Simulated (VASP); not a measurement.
# AlSi30 (a cell with a defect) in VASP: further runs

AlSi30 (a cell with a defect) is run at these levels: PBE; tasks: single point.

Everything below comes from runs of VASP 6.6.1. Logs are shortened: lines on timing, memory, paths and dates and some standing lists are left out, and cuts for length are marked.

### Step 1. The cell of the first run

The cell holds a defect, 31 atoms: a = 9.474 Å, b = 9.474 Å, c = 9.474 Å, α = 109.47°, β = 109.47°, γ = 109.47°.

### Step 2. Single point, PBE

INCAR reads:

```
SYSTEM = AlSi30
PREC = Accurate
ENCUT = 400
EDIFF = 1E-6
ISMEAR = -1
SIGMA = 0.01
LREAL = Auto
LASPH = .TRUE.
NELM = 120
ALGO = Normal
ISIF = 2
LWAVE = .FALSE.
LCHARG = .FALSE.
GGA = PE
NBANDS = 82
NELECT = 122.0
GGA_COMPAT = .FALSE.
```

KPOINTS reads:

```
Automatic mesh
0
Gamma
  1 1 1
  0.25 0.25 0.25
```

POSCAR reads:

```
AlSi30
1.0
   -5.4697269702      5.4697269702      5.4697269702
    5.4697269702     -5.4697269702      5.4697269702
    5.4697269702      5.4697269702     -5.4697269702
Si Al
30 1
Direct
    0.0038881290      0.0029663281      0.2542638611
    0.0039264806      0.2551869508      0.0021478498
   -0.0014006047      0.5004317109      0.7457011130
   -0.0016423588      0.7465882716      0.4994864100
    0.2498209673      0.0003437695     -0.0006032821
    0.2493108689      0.2483797388      0.7448661132
    0.2493080177      0.7457596674      0.2474652359
    0.5013943182     -0.0021315937      0.7517191485
    0.4950272640      0.2438301641      0.4995103095
    0.4950272337      0.5004652853      0.2430334848
    0.5011822539      0.7524199546     -0.0032144159
    0.7500117515      0.0006995333      0.4995698118
    0.7522354707      0.2541991279      0.2533269905
    0.7499903421      0.5004734848     -0.0003201304
    0.7517610787      0.7570827882      0.7562121619
   -0.0003540365     -0.0008867861      0.4996116618
   -0.0031972470      0.2474218626      0.2466153593
   -0.0003453784      0.5005165673     -0.0018308056
   -0.0022308815      0.7507053555      0.7498383872
    0.2495548052     -0.0017579928      0.2501189170
    0.2495887126      0.2510830786     -0.0026305389
    0.2498036870      0.5003215753      0.7518606575
    0.2498457160      0.7536212243      0.4996105760
    0.5009544855      0.0017811234      0.0009395624
    0.4990734305      0.2476997629      0.7489441270
    0.4990941675      0.7498884431      0.2467838768
    0.7518004870      0.0025935871      0.7522568617
    0.7474516424      0.2502552253      0.4995639608
    0.7473497388      0.5003766974      0.2492010616
    0.7517143619      0.7532096256      0.0017032754
    0.4875647254      0.5005064562      0.4996921338
```

Potentials or basis: VASP PAW PBE potentials, release 64 (Si, Al).

Launch:

```console
$ cat potpaw_PBE.64/Si/POTCAR potpaw_PBE.64/Al/POTCAR > POTCAR
$ mpirun -np 1 vasp_std > vasp.out
```

OUTCAR:

```text
SYSTEM = AlSi30
   PREC = Accurate
   ENCUT = 400
   EDIFF = 1E-6
   ISMEAR = -1
   LREAL = Auto
   LASPH = .TRUE.
   NELM = 120
   ISIF = 2
   GGA = PE
   NELECT = 122.0

 ion  position               nearest neighbor table
   1  0.004  0.003  0.254-  16 2.35  20 2.36  17 2.36  30 2.38
   2  0.004  0.255  0.002-  18 2.35  21 2.36  17 2.36  27 2.38
   3  0.999  0.500  0.746-  28 2.36  19 2.36  22 2.36  18 2.39
   4  0.998  0.747  0.499-  23 2.36  29 2.36  19 2.36  16 2.39
   5  0.250  0.000  0.999-  24 2.37  19 2.37  21 2.38  20 2.38
   6  0.249  0.248  0.745-  16 2.35  25 2.36  22 2.36  21 2.38
[... 8 lines left out ...]
  15  0.752  0.757  0.756-  30 2.34  27 2.34  19 2.37  31 2.46
  16  1.000  0.999  0.500-   1 2.35   6 2.35  12 2.37   4 2.39
  17  0.997  0.247  0.247-  13 2.36   1 2.36   2 2.36
  18  1.000  0.501  0.998-   7 2.35   2 2.35  14 2.37   3 2.39
  19  0.998  0.751  0.750-   3 2.36   4 2.36  15 2.37   5 2.37
  20  0.250  0.998  0.250-   9 2.34   1 2.36   5 2.38   7 2.38
  21  0.250  0.251  0.997-  10 2.34   2 2.36   5 2.38   6 2.38
  22  0.250  0.500  0.752-   3 2.36   6 2.36  11 2.36
  23  0.250  0.754  0.500-   4 2.36   8 2.36   7 2.36
  24  0.501  0.002  0.001-  11 2.35   8 2.35   5 2.37  13 2.39
  25  0.499  0.248  0.749-   9 2.34   6 2.36  14 2.38   8 2.38
  26  0.499  0.750  0.247-  10 2.34   7 2.36  12 2.38  11 2.38
  27  0.752  0.003  0.752-  15 2.34   8 2.36  12 2.38   2 2.38
  28  0.747  0.250  0.500-  13 2.36   3 2.36   9 2.37  12 2.37
  29  0.747  0.500  0.249-   4 2.36  13 2.36  10 2.37  14 2.37
  30  0.752  0.753  0.002-  15 2.34  11 2.36  14 2.38   1 2.38
  31  0.488  0.501  0.500-  15 2.46   9 2.46  10 2.46

  LATTYP: Found a body centered cubic cell.
 ALAT       =    10.9394539404

  Lattice vectors:

 A1 = (  -5.4697269702,   5.4697269702,   5.4697269702)
 A2 = (   5.4697269702,  -5.4697269702,   5.4697269702)
 A3 = (   5.4697269702,   5.4697269702,  -5.4697269702)

Analysis of symmetry for initial positions (statically):
=====================================================================
 Subroutine PRICEL returns:
 Original cell was already a primitive cell.

 Routine SETGRP: Setting up the symmetry group for a
 body centered cubic supercell.

 Subroutine GETGRP returns: Found  1 space group operations
 (whereof  1 operations were pure point group operations)
 out of a pool of 48 trial point group operations.

The static configuration has the point symmetry C_1 .

[... 149 lines left out ...]
   NSW    =      0    number of steps for IOM
   IBRION =     -1    ionic relax: 0-MD 1-quasi-New 2-CG
   NFREE  =      0    steps in history (QN), initial steepest desc. (CG)
   ISIF   =      2    stress and relaxation
   ISYM   =      2    0-nonsym 1-usesym 2-fastsym
   POTIM  = 0.5000    time-step for ionic-motion
   TEBEG  =    0.0;   TEEND  =   0.0 temperature during run
   PSTRESS=    0.0 pullay stress
   NELECT =     122.0000    total number of electrons
   NUPDOWN=      -1.0000    fix difference up-down
   EMIN   =  10.00;   EMAX   =-10.00  energy-range for DOS
   EFERMI =   0.00;   METHOD = LEGACY
   ISMEAR =    -1;   SIGMA  =   0.01  broadening in eV -4-tet -1-fermi 0-gaus
   EFERMI_NEDOS =   21; number of points for ismear=-14 and -15
   IALGO  =     38    algorithm
   IMIX   =      4    mixing-type and parameters
     AMIX     =   0.40;   BMIX     =  1.00
     AMIX_MAG =   1.60;   BMIX_MAG =  1.00
  volume/ion in A,a.u.               =      21.12       142.49
  Fermi-wavevector in a.u.,A,eV,Ry     =   0.935138  1.767155 11.898070  0.874483
  Thomas-Fermi vector in A             =   2.062015
   LORBIT       =      0    0 simple, 1 ext, 2 COOP (PROOUT), +10 PAW based schemes
   GGA     = PE    functional components
   LHFCALC =     F    Hartree Fock is set to
   AEXX    =    0.0000 exact exchange contribution
   IVDW    =     0    specifies the selected vdW correction
   LEPSILON=     F    determine dielectric tensor
   LRPA    =     F    only Hartree local field effects (RPA)
 non-spin polarized calculation
  energy-cutoff  :      400.00
  volume of cell :      654.57
 maximum number of plane-waves:     11872
 NGX is ok and might be reduce to    64
   NGX = 31   NGY = 31   NGZ = 31

 number of electron     121.9999994 magnetization

 Free energy of the ion-electron system (eV)
  ---------------------------------------------------
  ext. energy  EPLUGINS =         0.00000000
  ---------------------------------------------------
  free energy    TOTEN  =      -166.81583923 eV

  energy without entropy =     -166.81583923  energy(sigma->0) =     -166.81583923

 E-fermi :   5.0723     XC(G=0):  -9.1561

 val. band max:        4.7939100265   @ k =   0.2500   0.2500   0.2500
 cond. band min:       5.7889157828   @ k =   0.2500   0.2500   0.2500
 fundamental gap:      0.9950057563
 Fermi energy:         5.0722869154

 k-point     1 :       0.2500    0.2500    0.2500
  band No.  band energies     occupation
      1      -5.7014      2.00000
      2      -5.7004      2.00000
      3      -5.6311      2.00000
      4      -5.3098      2.00000
      5      -3.8524      2.00000
      6      -3.8522      2.00000
[... 65 lines left out ...]
     72       7.1062      0.00000
     73       7.1176      0.00000
 [bands above 73 left out]

------------------------ aborting loop because EDIFF is reached ----------------------------------------

  FORCE on cell =-STRESS in cart. coord.  units (eV):
  Direction    XX          YY          ZZ          XY          YZ          ZX
  --------------------------------------------------------------------------------------
  -------------------------------------------------------------------------------------
  Total       -9.8790780     -9.8777017     -9.8706310      1.1923035     -1.1937643      1.2382576
  in kB      -24.1807663    -24.1773977    -24.1600907      2.9183709     -2.9219464      3.0308515
  external PRESSURE =     -24.1727516 kB  Pullay stress =       0.0000000 kB

 VOLUME and BASIS-vectors are now :
 -----------------------------------------------------------------------------
  energy-cutoff  :      400.00
  volume of cell :      654.57
      direct lattice vectors                 reciprocal lattice vectors
    -5.469726970  5.469726970  5.469726970     0.000000000  0.091412241  0.091412241
     5.469726970 -5.469726970  5.469726970     0.091412241  0.000000000  0.091412241
     5.469726970  5.469726970 -5.469726970     0.091412241  0.091412241  0.000000000

 POSITION                                       TOTAL-FORCE (eV/Angst)
 -----------------------------------------------------------------------------------
      1.38571      1.39580     -1.35326         0.000129      0.008014      0.003740
      1.38607     -1.36258      1.40553         0.000611      0.003941      0.007081
      1.35394      6.80362      4.12051         0.001238     -0.000958      0.000667
      1.35494      4.10916      6.81232         0.000092      0.003555      0.001236
      4.10186      6.83100     -4.09809         0.000455     -0.003689     -0.001725
      4.06912      4.07931     -1.35198        -0.009694     -0.001262      0.003057
[... 23 lines left out ...]
      0.01750      0.00114      8.22221        -0.002024     -0.011568      0.000010
      2.80397      2.66239      2.67130        -0.002611      0.001384      0.001178
 -----------------------------------------------------------------------------------
    total drift:                               -0.000129     -0.001429      0.000874

  FREE ENERGIE OF THE ION-ELECTRON SYSTEM (eV)
  ---------------------------------------------------
  free  energy   TOTEN  =      -166.8158392250 eV

  energy  without entropy=     -166.8158392250  energy(sigma->0) =     -166.81583923
```

OSZICAR:

```text
N       E                     dE             d eps       ncg     rms          rms(c)
DAV:   1     0.257041393186E+03    0.25704E+03   -0.39850E+04   164   0.998E+02
DAV:   2    -0.142612819613E+03   -0.39965E+03   -0.37831E+03   198   0.161E+02
DAV:   3    -0.169183006040E+03   -0.26570E+02   -0.26037E+02   200   0.377E+01
DAV:   4    -0.169823576379E+03   -0.64057E+00   -0.63649E+00   200   0.718E+00
DAV:   5    -0.169838772750E+03   -0.15196E-01   -0.15193E-01   200   0.112E+00    0.185E+01
DAV:   6    -0.167574537688E+03    0.22642E+01   -0.22661E+00   192   0.338E+00    0.111E+01
DAV:   7    -0.166810108747E+03    0.76443E+00   -0.25014E+00   192   0.356E+00    0.186E+00
DAV:   8    -0.166806194863E+03    0.39139E-02   -0.29443E-01   192   0.141E+00    0.774E-01
DAV:   9    -0.166813194192E+03   -0.69993E-02   -0.43136E-02   184   0.584E-01    0.302E-01
DAV:  10    -0.166814504327E+03   -0.13101E-02   -0.67480E-03   192   0.207E-01    0.182E-01
DAV:  11    -0.166815684543E+03   -0.11802E-02   -0.15748E-03   184   0.109E-01    0.684E-02
DAV:  12    -0.166815808925E+03   -0.12438E-03   -0.24693E-04   208   0.434E-02    0.278E-02
DAV:  13    -0.166815836881E+03   -0.27956E-04   -0.74506E-05   184   0.245E-02    0.826E-03
DAV:  14    -0.166815838283E+03   -0.14015E-05   -0.38452E-06   192   0.477E-03    0.417E-03
DAV:  15    -0.166815839225E+03   -0.94249E-06   -0.11833E-06   120   0.330E-03
   1 F= -.16681584E+03 E0= -.16681584E+03  d E =-.918035E-12
```

It took 1.8 min on 1 thread of Intel Xeon (Emerald Rapids), shared host; peak memory 0.52 GiB.

What came out:

| Quantity | Value |
| --- | --- |
| Free energy | -166.8158 eV |
| Largest force | 0.014 eV/Å |

Forces in eV/Å, atoms in the order of the input:
```
Si   0.000  0.008  0.004
Si   0.001  0.004  0.007
Si   0.001 -0.001  0.001
Si   0.000  0.004  0.001
Si   0.000 -0.004 -0.002
Si  -0.010 -0.001  0.003
Si  -0.010  0.002  0.001
Si  -0.001  0.010  0.004
Si   0.002 -0.001 -0.002
Si  -0.001 -0.004 -0.001
Si  -0.004  0.002  0.009
Si  -0.001 -0.005  0.001
Si   0.004 -0.001  0.002
Si   0.002 -0.002  0.000
Si   0.002 -0.002 -0.002
Si  -0.002  0.001  0.004
Si  -0.005 -0.005  0.000
Si  -0.002  0.008 -0.001
Si  -0.010 -0.004 -0.003
Si   0.011  0.001  0.004
Si   0.013  0.004  0.001
Si   0.010  0.005 -0.006
Si   0.002 -0.006 -0.002
Si  -0.007 -0.001  0.002
Si  -0.001 -0.012 -0.002
Si   0.000  0.000 -0.014
Si   0.003  0.002 -0.014
Si   0.003 -0.003  0.007
Si   0.003  0.010 -0.003
Si  -0.002 -0.012  0.000
Al  -0.003  0.001  0.001
```

Levels at points of the mesh, in eV from the Fermi level:
| k point | band 58 | band 59 | band 60 | band 61 | band 62 | band 63 | band 64 | band 65 |
| --- | --- | --- | --- | --- | --- | --- | --- | --- |
| (0.25, 0.25, 0.25) | -0.52 | -0.51 | -0.28 | -0.28 | 0.72 | 0.72 | 1.53 | 1.80 |

Caveat: the k points lie up to 0.81 Å⁻¹ apart, too coarse for converged energies, forces and pressures; the cell carries a net charge on a neutralising background, which shifts energy and pressure; the cell is charged against a uniform background, so pressure and absolute levels hang on convention.

### Step 3. Single point, PBE

INCAR reads:

```
PREC = Accurate ; ENCUT = 400
EDIFF = 1E-6 ; ISMEAR = -1
SIGMA = 0.01 ; LREAL = Auto
LASPH = True ; NELM = 120
ALGO = Normal ; ISIF = 2
LWAVE = False ; LCHARG = False
GGA = PE ; NBANDS = 82
NELECT = 121.0 ; GGA_COMPAT = False
```

KPOINTS is that of step 2.

POSCAR reads:

```
AlSi30
1.0
   -5.4697269702      5.4697269702      5.4697269702
    5.4697269702     -5.4697269702      5.4697269702
    5.4697269702      5.4697269702     -5.4697269702
Si Al
30 1
Direct
    0.0068410828      0.0035483437      0.2549863292
    0.0057361159      0.2536440122      0.0016260476
    0.0031028257      0.5000895164      0.7464356295
    0.0001582259      0.7442508731      0.4995789454
    0.2503993579     -0.0003129589     -0.0014514715
    0.2515829697      0.2482526483      0.7442567216
    0.2511774889      0.7460453301      0.2479054539
    0.5028140017     -0.0024405399      0.7512986386
    0.4981105835      0.2450636981      0.5000350991
    0.4939631067      0.4964010107      0.2467566222
    0.5036989187      0.7515241203     -0.0026728281
    0.7510792232     -0.0022886806      0.4994749202
    0.7560430086      0.2534874531      0.2529543784
    0.7513436263      0.5006073194      0.0008815566
    0.7475410496      0.7495004723      0.7531609959
    0.0022105503     -0.0005997621      0.4995806893
    0.0030035319      0.2498171074      0.2486956517
    0.0009637020      0.5003386006     -0.0016373178
   -0.0037288311      0.7489851638      0.7482603076
    0.2513228614     -0.0001932135      0.2492445236
    0.2503126575      0.2508816715     -0.0044178949
    0.2541211602      0.5006746915      0.7495304052
    0.2520645084      0.7530832357      0.4995429637
    0.5022131755      0.0014033174      0.0006569524
    0.5016510349      0.2497995385      0.7500525558
    0.4993524068      0.7485090975      0.2469622708
    0.7516032755      0.0006335045      0.7515475606
    0.7498899719      0.2529207747      0.4995709196
    0.7472878624      0.5003013936      0.2506956595
    0.7543003649      0.7545520287      0.0035801350
    0.4603342095      0.5021562934      0.4995586809
```

Potentials or basis: VASP PAW PBE potentials, release 64 (Si, Al).

Launch:

```console
$ cat potpaw_PBE.64/Si/POTCAR potpaw_PBE.64/Al/POTCAR > POTCAR
$ mpirun -np 1 vasp_std > vasp.out
```

It took 2.3 min on 1 thread of Intel Xeon (Emerald Rapids), shared host; peak memory 0.51 GiB.

Results (log left out):

| Item | Value |
| --- | --- |
| Free energy | -171.6569 eV |
| Largest force | 0.009 eV/Å |

Forces in eV/Å, atoms in the order of the input:
```
Si  -0.003  0.001 -0.003
Si  -0.001 -0.002  0.001
Si   0.001 -0.003 -0.001
Si   0.000 -0.002 -0.001
Si   0.000  0.000  0.001
Si  -0.001  0.001 -0.001
Si  -0.001  0.000 -0.001
Si   0.001  0.000  0.000
Si  -0.002  0.000  0.000
Si  -0.005 -0.005  0.006
Si   0.001  0.000  0.002
Si  -0.001 -0.001  0.000
Si   0.001 -0.003 -0.002
Si  -0.001  0.001  0.003
Si   0.002  0.001  0.005
Si   0.000  0.001  0.001
Si   0.001 -0.002 -0.003
Si  -0.001  0.002  0.001
Si   0.000  0.002  0.000
Si   0.001 -0.001  0.000
Si   0.002  0.001 -0.001
Si   0.004  0.002 -0.006
Si   0.003 -0.004  0.006
Si   0.000  0.001  0.001
Si   0.001  0.000  0.001
Si   0.002  0.001 -0.001
Si   0.001  0.002  0.000
Si   0.000  0.001  0.000
Si  -0.001  0.003  0.000
Si   0.001 -0.002 -0.001
Al  -0.003  0.005 -0.007
```

Levels at points of the mesh, in eV from the Fermi level:
```tsv
k point	band 57	band 58	band 59	band 60	band 61	band 62	band 63	band 64	band 65	band 66
(0.25, 0.25, 0.25)	-0.33	-0.31	-0.26	-0.07	0.00	0.89	0.91	1.65	2.02	2.04
```

Caveat: the k points lie up to 0.81 Å⁻¹ apart, too coarse for converged energies and pressures of a metal; the cell carries a net charge on a neutralising background, which shifts energy and pressure; the cell is charged against a uniform background, so pressure and absolute levels hang on convention; an odd number of electrons without spin polarisation forces a metal; a magnetic or distorted state may lie lower.

### Step 4. Single point, PBE

INCAR reads:

```
SYSTEM = AlSi30
PREC = Accurate
ENCUT = 400
EDIFF = 1E-6
ISMEAR = -1
SIGMA = 0.01
LREAL = Auto
LASPH = .TRUE.
NELM = 120
ALGO = Normal
ISIF = 2
LWAVE = .FALSE.
LCHARG = .FALSE.
GGA = PE
NELECT = 122.0
NBANDS = 82
GGA_COMPAT = .FALSE.
```

KPOINTS is that of step 3.

POSCAR reads:

```
AlSi30
1.0
   -5.4697269700      5.4697269700      5.4697269700
    5.4697269700     -5.4697269700      5.4697269700
    5.4697269700      5.4697269700     -5.4697269700
Si Al
30 1
Direct
    0.0038881290      0.0029663281      0.2542638611
    0.0039264806      0.2551869508      0.0021478498
   -0.0014006047      0.5004317109      0.7457011130
   -0.0016423588      0.7465882716      0.4994864100
    0.2498209673      0.0003437695     -0.0006032821
    0.2493108689      0.2483797388      0.7448661132
    0.2493080177      0.7457596674      0.2474652359
    0.5013943182     -0.0021315937      0.7517191485
    0.4950272640      0.2438301641      0.4995103095
    0.4950272337      0.5004652853      0.2430334848
    0.5011822539      0.7524199546     -0.0032144159
    0.7500117515      0.0006995333      0.4995698118
    0.7522354707      0.2541991279      0.2533269905
    0.7499903421      0.5004734848     -0.0003201304
    0.7517610787      0.7570827882      0.7562121619
   -0.0003540365     -0.0008867861      0.4996116618
   -0.0031972470      0.2474218626      0.2466153593
   -0.0003453784      0.5005165673     -0.0018308056
   -0.0022308815      0.7507053555      0.7498383872
    0.2495548052     -0.0017579928      0.2501189170
    0.2495887126      0.2510830786     -0.0026305389
    0.2498036870      0.5003215753      0.7518606575
    0.2498457160      0.7536212243      0.4996105760
    0.5009544855      0.0017811234      0.0009395624
    0.4990734305      0.2476997629      0.7489441270
    0.4990941675      0.7498884431      0.2467838768
    0.7518004870      0.0025935871      0.7522568617
    0.7474516424      0.2502552253      0.4995639608
    0.7473497388      0.5003766974      0.2492010616
    0.7517143619      0.7532096256      0.0017032754
    0.4875647254      0.5005064562      0.4996921338
```

Launch:

```console
$ cat potpaw_PBE.64/Si/POTCAR potpaw_PBE.64/Al/POTCAR > POTCAR
$ mpirun -np 1 vasp_std > vasp.out
```

Wall time 3 min (1 thread of Intel Xeon 8481C, shared host); peak memory 0.52 GiB.

The run converged. Its results:

```yaml
Free_energy: -166.8158 eV
Largest_force: 0.014 eV/Å
```

Forces on the atoms (eV/Å):
```
Si   0.000  0.008  0.004
Si   0.001  0.004  0.007
Si   0.001 -0.001  0.001
Si   0.000  0.004  0.001
Si   0.000 -0.004 -0.002
Si  -0.010 -0.001  0.003
Si  -0.010  0.002  0.001
Si  -0.001  0.010  0.004
Si   0.002 -0.001 -0.002
Si  -0.001 -0.004 -0.001
Si  -0.004  0.002  0.009
Si  -0.001 -0.005  0.001
Si   0.004 -0.001  0.002
Si   0.002 -0.002  0.000
Si   0.002 -0.002 -0.002
Si  -0.002  0.001  0.004
Si  -0.005 -0.005  0.000
Si  -0.002  0.008 -0.001
Si  -0.010 -0.004 -0.003
Si   0.011  0.001  0.004
Si   0.013  0.004  0.001
Si   0.010  0.005 -0.006
Si   0.002 -0.006 -0.002
Si  -0.007 -0.001  0.002
Si  -0.001 -0.012 -0.002
Si   0.000  0.000 -0.014
Si   0.003  0.002 -0.014
Si   0.003 -0.003  0.007
Si   0.003  0.010 -0.003
Si  -0.002 -0.012  0.000
Al  -0.003  0.001  0.001
```

Levels at points of the mesh, in eV from the Fermi level:
```csv
k point,band 57,band 58,band 59,band 60,band 61,band 62,band 63,band 64,band 65,band 66
"(0.25, 0.25, 0.25)",-0.52,-0.52,-0.51,-0.28,-0.28,0.72,0.72,1.53,1.80,1.80
```

Caveat: the k points lie up to 0.81 Å⁻¹ apart, too coarse for converged energies, forces and pressures; the cell carries a net charge on a neutralising background, which shifts energy and pressure; the cell is charged against a uniform background, so pressure and absolute levels hang on convention.
